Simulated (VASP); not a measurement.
# Ga2Os (Fddd) in VASP: further runs

Runs on Ga2Os. Level: PBEsol. Tasks: single point.

Everything below comes from runs of VASP 6.6.1. Logs are shortened: lines on timing, memory, paths and dates and some standing lists are left out, and cuts for length are marked.

### Step 1. The cell of the first run

It takes space group Fddd (No. 70, orthorhombic). Conventional cell: a = 4.568 Å, b = 7.877 Å, c = 8.509 Å, α = 90.00°, β = 90.00°, γ = 90.00°. Within 3.3 Å of Ga (site symmetry 2) lie 9 Ga at 2.50 to 3.12 Å and 5 Os at 2.50 to 2.63 Å. Within 3.3 Å of Os (site symmetry 222) lie 10 Ga at 2.50 to 2.63 Å and 4 Os at 3.12 Å.

### Step 2. Single point, PBEsol (volume scaled by 0.91, then relaxed in part)

INCAR

```
PREC     = Accurate       # precision mode
ENCUT    = 520            # plane-wave cutoff, eV
EDIFF    = 1E-7           # SCF threshold, eV
ISMEAR   = 0              # smearing method
SIGMA    = 0.02           # smearing width, eV
LREAL    = False          # projectors in reciprocal space
LASPH    = True           # aspherical terms in the spheres
NELM     = 60             # most SCF steps
ALGO     = Normal         # electronic algorithm
ISIF     = 2              # what is computed and relaxed
LWAVE    = False          # write WAVECAR
LCHARG   = False          # write CHGCAR
GGA      = PS             # functional
NBANDS   = 43             # bands
```

KPOINTS

```
regular mesh
0
Gamma
  8 8 8
```

POSCAR

```
Ga2Os
1.0
    0.0000000000      3.9384189108      4.2542597108
    2.2837593035      0.0000000000      4.2542597108
    2.2837593035      3.9384189108      0.0000000000
Ga Os
4 2
Direct
    0.0839328905      0.4160671095      0.0839328905
    0.4160671095      0.0839328905      0.4160671095
    0.1660671095      0.8339328905      0.1660671095
    0.8339328905      0.1660671095      0.8339328905
    0.7500000000      0.7500000000      0.7500000000
    0.5000000000      0.5000000000      0.5000000000
```

Potentials or basis: VASP PAW PBE potentials, release 64 (Ga_d, Os).

Run with:

```sh
cat potpaw_PBE.64/Ga_d/POTCAR potpaw_PBE.64/Os/POTCAR > POTCAR
mpirun -np 1 vasp_std > vasp.out
```

OUTCAR:

```text
PREC = Accurate
   ENCUT = 520
   EDIFF = 1E-7
   ISMEAR = 0
   LREAL = False
   LASPH = True
   NELM = 60
   ISIF = 2
   GGA = PS

 ion  position               nearest neighbor table
   1  0.084  0.416  0.084-   3 2.50   3 2.50   6 2.50   6 2.50   2 2.62   5 2.63   5 2.63   5 2.63
                             2 2.64   2 2.64
   2  0.416  0.084  0.416-   4 2.50   4 2.50   6 2.50   6 2.50   1 2.62   5 2.63   5 2.63   5 2.63
                             1 2.64   1 2.64
   3  0.166  0.834  0.166-   1 2.50   1 2.50   5 2.50   5 2.50   4 2.62   6 2.63   6 2.63   6 2.63
                             4 2.64   4 2.64
   4  0.834  0.166  0.834-   2 2.50   2 2.50   5 2.50   5 2.50   3 2.62   6 2.63   6 2.63   6 2.63
                             3 2.64   3 2.64
   5  0.750  0.750  0.750-   4 2.50   3 2.50   4 2.50   3 2.50   1 2.63   2 2.63   2 2.63   2 2.63
                             1 2.63   1 2.63   6 3.12   6 3.12   6 3.12   6 3.12
   6  0.500  0.500  0.500-   1 2.50   2 2.50   1 2.50   2 2.50   3 2.63   4 2.63   3 2.63   3 2.63
                             4 2.63   4 2.63   5 3.12   5 3.12   5 3.12   5 3.12

  LATTYP: Found a face centered orthorhombic cell.
 ALAT       =     4.5675186070
 B/A-ratio  =     1.7245332749
 C/A-ratio  =     1.8628319124

  Lattice vectors:

 A1 = (   0.0000000000,   3.9384189108,   4.2542597108)
 A2 = (   2.2837593035,   0.0000000000,   4.2542597108)
 A3 = (   2.2837593035,   3.9384189108,   0.0000000000)

Analysis of symmetry for initial positions (statically):
=====================================================================
 Subroutine PRICEL returns:
 Original cell was already a primitive cell.

 Routine SETGRP: Setting up the symmetry group for a
 face centered orthorhombic supercell.

 Subroutine GETGRP returns: Found  8 space group operations
 (whereof  4 operations were pure point group operations)
 out of a pool of  8 trial point group operations.

The static configuration has the point symmetry D_2 .
 The point group associated with its full space group is D_2h.

Analysis of symmetry for dynamics (positions and initial velocities):
=====================================================================
 Subroutine PRICEL returns:
 Original cell was already a primitive cell.

 Routine SETGRP: Setting up the symmetry group for a
 face centered orthorhombic supercell.

 Subroutine GETGRP returns: Found  8 space group operations
 (whereof  4 operations were pure point group operations)
 out of a pool of  8 trial point group operations.

The dynamic configuration has the point symmetry D_2 .
 The point group associated with its full space group is D_2h.

 Subroutine INISYM returns: Found  8 space group operations
 (whereof  4 operations are pure point group operations),
 and found     1 'primitive' translations

----------------------------------------------------------------------------------------

                                     Primitive cell

  volume of cell :      76.5290

  direct lattice vectors                    reciprocal lattice vectors
     0.000000000  3.938418911  4.254259711    -0.218937258  0.126954499  0.117529261
     2.283759304  0.000000000  4.254259711     0.218937258 -0.126954499  0.117529261
     2.283759304  3.938418911  0.000000000     0.218937258  0.126954499 -0.117529261

  length of vectors
     5.797401936  4.828486538  4.552658572     0.279041386  0.279041386  0.279041386

  position of ions in fractional coordinates (direct lattice)
     0.083932891  0.416067109  0.083932891
     0.416067109  0.083932891  0.416067109
     0.166067109  0.833932891  0.166067109
     0.833932891  0.166067109  0.833932891
     0.750000000  0.750000000  0.750000000
     0.500000000  0.500000000  0.500000000

  ion indices of the primitive-cell ions
   primitive index   ion index
                 1           1
                 2           2
                 3           3
                 4           4
                 5           5
                 6           6

----------------------------------------------------------------------------------------

 KPOINTS: regular mesh

Automatic generation of k-mesh.
 Grid dimensions read from file:
 generate k-points for:    8    8    8

 Generating k-lattice:

  Cartesian coordinates                     Fractional coordinates (reciprocal lattice)
    -0.027367157  0.015869312  0.014691158     0.125000000  0.000000000  0.000000000
     0.027367157 -0.015869312  0.014691158    -0.000000000  0.125000000 -0.000000000
     0.027367157  0.015869312 -0.014691158     0.000000000  0.000000000  0.125000000

  Length of vectors
     0.034880173  0.034880173  0.034880173

  Shift w.r.t. Gamma in fractional coordinates (k-lattice)
     0.000000000  0.000000000  0.000000000

 Subroutine IBZKPT returns following result:
 ===========================================

 Found     95 irreducible k-points:

 Following reciprocal coordinates:
            Coordinates               Weight
  0.000000  0.000000  0.000000      1.000000
  0.125000  0.000000 -0.000000      8.000000
  0.250000  0.000000 -0.000000      8.000000
  0.375000  0.000000  0.000000      8.000000
  0.500000  0.000000 -0.000000      4.000000
  0.125000  0.125000  0.000000      2.000000
[... 16 lines left out ...]
  0.250000  0.000000  0.125000      8.000000
  0.375000  0.000000  0.125000      8.000000
 [... further k-points ...]
   k-points           NKPTS =     95   k-points in BZ     NKDIM =     95   number of bands    NBANDS=     43
   number of dos      NEDOS =    301   number of ions     NIONS =      6
   total plane-waves  NPLWV =  62208
   dimension x,y,z NGX =    48 NGY =   36 NGZ =   36
   dimension x,y,z NGXF=    96 NGYF=   72 NGZF=   72
   ions per type =               4   2
   NGX,Y,Z   is equivalent  to a cutoff of  13.76, 12.39, 13.15 a.u.
   NGXF,Y,Z  is equivalent  to a cutoff of  27.53, 24.79, 26.29 a.u.
 SYSTEM =  unknown system
   PREC   = accura    normal or accurate (medium, high low for compatibility)
   ISTART =      0    job   : 0-new  1-cont  2-samecut
   ICHARG =      2    charge: 1-file 2-atom 10-const
   ISPIN  =      1    spin polarized calculation?
   LNONCOLLINEAR =      F non collinear calculations
   LSORBIT =      F    spin-orbit coupling
   LASPH  =      T    aspherical Exc in radial PAW
   ENCUT  =  520.0 eV  38.22 Ry    6.18 a.u.  10.78  8.98  8.46*2*pi/ulx,y,z
   NELM   =     60;   NELMIN=  2; NELMDL= -5     # of ELM steps
   EDIFF  = 0.1E-06   stopping-criterion for ELM
   LREAL  =      F    real-space projection
   EDIFFG = 0.1E-05   stopping-criterion for IOM
   NSW    =      0    number of steps for IOM
   IBRION =     -1    ionic relax: 0-MD 1-quasi-New 2-CG
   NFREE  =      0    steps in history (QN), initial steepest desc. (CG)
   ISIF   =      2    stress and relaxation
   ISYM   =      2    0-nonsym 1-usesym 2-fastsym
   POTIM  = 0.5000    time-step for ionic-motion
   TEBEG  =    0.0;   TEEND  =   0.0 temperature during run
   PSTRESS=    0.0 pullay stress
   NELECT =      68.0000    total number of electrons
   NUPDOWN=      -1.0000    fix difference up-down
   EMIN   =  10.00;   EMAX   =-10.00  energy-range for DOS
   EFERMI =   0.00;   METHOD = LEGACY
   ISMEAR =     0;   SIGMA  =   0.02  broadening in eV -4-tet -1-fermi 0-gaus
   EFERMI_NEDOS =   21; number of points for ismear=-14 and -15
   IALGO  =     38    algorithm
   IMIX   =      4    mixing-type and parameters
     AMIX     =   0.40;   BMIX     =  1.00
     AMIX_MAG =   1.60;   BMIX_MAG =  1.00
  volume/ion in A,a.u.               =      12.75        86.07
  Fermi-wavevector in a.u.,A,eV,Ry     =   1.573871  2.974184 33.702571  2.477069
  Thomas-Fermi vector in A             =   2.675090
   LORBIT       =      0    0 simple, 1 ext, 2 COOP (PROOUT), +10 PAW based schemes
   GGA     = PS    functional components
   LHFCALC =     F    Hartree Fock is set to
   AEXX    =    0.0000 exact exchange contribution
   IVDW    =     0    specifies the selected vdW correction
   LEPSILON=     F    determine dielectric tensor
   LRPA    =     F    only Hartree local field effects (RPA)
 non-spin polarized calculation
 Gauss-broadening in eV      SIGMA  =   0.02
  energy-cutoff  :      520.00
  volume of cell :       76.53
 maximum number of plane-waves:      2098
 NGX is ok and might be reduce to    48
   NGX = 21   NGY = 17   NGZ = 17

 number of electron      67.9999993 magnetization

 Free energy of the ion-electron system (eV)
  ---------------------------------------------------
  ext. energy  EPLUGINS =         0.00000000
  ---------------------------------------------------
  free energy    TOTEN  =       -38.58542475 eV

  energy without entropy =      -38.58542475  energy(sigma->0) =      -38.58542475

 E-fermi :   9.5955     XC(G=0): -13.7630

 val. band max:        9.4757768056   @ k =   0.0000   0.0000   0.0000
 cond. band min:      10.3315910528   @ k =  -0.1250   0.2500   0.2500
 fundamental gap:      0.8558142471
 Fermi energy:         9.5955210102

 k-point     1 :       0.0000    0.0000    0.0000
  band No.  band energies     occupation
      1      -5.7581      2.00000
      2      -5.7317      2.00000
      3      -5.6412      2.00000
      4      -5.6053      2.00000
      5      -5.4916      2.00000
      6      -5.4753      2.00000
[... 35 lines left out ...]
     42      13.8460      0.00000
     43      14.0310      0.00000

 k-point     2 :       0.1250    0.0000   -0.0000
  band No.  band energies     occupation
      1      -5.7581      2.00000
      2      -5.7098      2.00000
      3      -5.6830      2.00000
      4      -5.5526      2.00000
      5      -5.5320      2.00000
      6      -5.5035      2.00000
[... 35 lines left out ...]
     42      15.0234      0.00000
     43      15.6532      0.00000

 k-point     3 :       0.2500    0.0000   -0.0000
  band No.  band energies     occupation
      1      -5.7571      2.00000
      2      -5.7026      2.00000
      3      -5.6587      2.00000
      4      -5.6115      2.00000
      5      -5.5677      2.00000
      6      -5.5246      2.00000
[... 919 lines left out ...]
      6      -5.5357      2.00000
[... 35 lines left out ...]
     42      14.8515      0.00000
     43      16.1229      0.00000

 k-point    24 :       0.3750    0.0000    0.1250
  band No.  band energies     occupation
      1      -5.7551      2.00000
      2      -5.7116      2.00000
      3      -5.6611      2.00000
      4      -5.6572      2.00000
      5      -5.5645      2.00000
      6      -5.5444      2.00000
[... 35 lines left out ...]
     42      15.6804      0.00000
     43      17.6655      0.00000

 [... further k-points ...]
[... 5 lines left out ...]
  --------------------------------------------------------------------------------------
  -------------------------------------------------------------------------------------
  Total       11.6328259     11.6359811     11.6437075      0.0000000      0.0000000      0.0000000
  in kB      243.5395948    243.6056505    243.7674069      0.0000000      0.0000000      0.0000000
  external PRESSURE =     243.6375507 kB  Pullay stress =       0.0000000 kB

 VOLUME and BASIS-vectors are now :
 -----------------------------------------------------------------------------
  energy-cutoff  :      520.00
  volume of cell :       76.53
      direct lattice vectors                 reciprocal lattice vectors
     0.000000000  3.938418911  4.254259711    -0.218937258  0.126954499  0.117529261
     2.283759304  0.000000000  4.254259711     0.218937258 -0.126954499  0.117529261
     2.283759304  3.938418911  0.000000000     0.218937258  0.126954499 -0.117529261

 POSITION                                       TOTAL-FORCE (eV/Angst)
 -----------------------------------------------------------------------------------
      1.14188      0.66113      2.12713        -0.000000      0.007395     -0.000000
      1.14188      3.27729      2.12713        -0.000000     -0.007395     -0.000000
      2.28376      1.30808      4.25426         0.000000     -0.007395      0.000000
      2.28376      6.56875      4.25426         0.000000      0.007395      0.000000
      3.42564      5.90763      6.38139         0.000000      0.000000      0.000000
      2.28376      3.93842      4.25426         0.000000      0.000000      0.000000
 -----------------------------------------------------------------------------------
    total drift:                               -0.000000     -0.000000     -0.000000

  FREE ENERGIE OF THE ION-ELECTRON SYSTEM (eV)
  ---------------------------------------------------
  free  energy   TOTEN  =       -38.5854247479 eV

  energy  without entropy=      -38.5854247479  energy(sigma->0) =      -38.58542475
```

It took 6 min on 1 thread of Intel Xeon 6975P-C, shared host; peak memory 0.41 GiB.

Results:

| Item | Value |
| --- | --- |
| Free energy | -38.5854 eV |
| Pressure | 24.4 GPa |
| Largest force | 0.007 eV/Å |
| Band gap on the k mesh | 0.86 eV, indirect (least direct gap 1.01 eV) |

Forces on the atoms (eV/Å):
```
Ga   0.000  0.007  0.000
Ga   0.000 -0.007  0.000
Ga   0.000 -0.007  0.000
Ga   0.000  0.007  0.000
Os   0.000  0.000  0.000
Os   0.000  0.000  0.000
```

Caveat: the PAW data sets were made with another functional, which shifts forces and pressure a little; spin-orbit coupling is left out, which moves the levels of the heavy elements. A k mesh can miss the band edges.

[end of part 1 of 2]
